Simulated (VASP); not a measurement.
Runs of VASP 6.6.1 on Rb3Ba. Symmetry: I4/mmm, No. 139, tetragonal system. The conventional cell has a = 6.743 Å, b = 6.743 Å, c = 14.743 Å, α = 90.00°, β = 90.00°, γ = 90.00°. The cell comes from a database or a generator and needn't be the stable form of this composition.

```csv
task,level,potentials or basis,cell,k mesh,cutoff (eV),smearing,optimiser,gap on the mesh (eV),pressure (GPa)
single point,RPBE+D4,"VASP PAW PBE potentials, release 64 (Ba_sv, Rb_sv)",as given,6 × 6 × 6,520,tetrahedron,-,none,0.1
single point,PBEsol,"VASP PAW PBE potentials, release 64 (Ba_sv, Rb_sv)",as given,6 × 6 × 6,520,gaussian 0.05 eV,-,none,(a)
single point,PBE,"VASP PAW PBE potentials, release 64 (Ba_sv_GW, Rb_sv_GW)",as given,6 × 6 × 6,550,gaussian 0.02 eV,-,none,0.0
single point,PBE,"VASP PAW PBE potentials, release 64 (Ba_sv, Rb_sv)","atoms moved at random, drawn with an rms of 0.05 Å",6 × 6 × 6,520,fermi-dirac 0.05 eV,-,none,0.0
relaxation of cell and atoms,PBEsol+D4,"VASP PAW PBE potentials, release 54 (Ba_sv, Rb_sv)",relaxed from: volume scaled by 1.04,5 × 5 × 5,600,methfessel-paxton 0.2 eV,BFGS,none,0.0
single point,PBE,"VASP PAW PBE potentials, release 64 (Ba_sv, Rb_sv)",as given,6 × 6 × 6,520,fermi-dirac 0.05 eV,-,none,0.0
```

Alike in all rows: no spin polarisation.

Task: Estimate the missing entries.

Result: (a) -0.2.

Caveats: the PAW data sets were made with another functional, which shifts forces and pressure a little (some runs); pairwise dispersion overbinds metals, which lowers pressure and volume (some runs); tetrahedron occupations give inexact forces and stress in metals (some runs).

A k mesh can miss the band edges, and the runs leave out spin-orbit coupling on Ba, Rb.

A gap of «none» marks a metal or a gap under the smearing width.

Wall times with 4 atoms in the input: PBEsol single point, 5.8 min; RPBE+D4 single point, 10 min; PBE single point (3 runs), 3.6 to 35 min each; PBEsol+D4 cell relaxation, 42 min. They ran on one MPI rank of various Intel Xeon processors. This isn't a like-for-like benchmark. The hosts were shared with other jobs, which can slow a run.
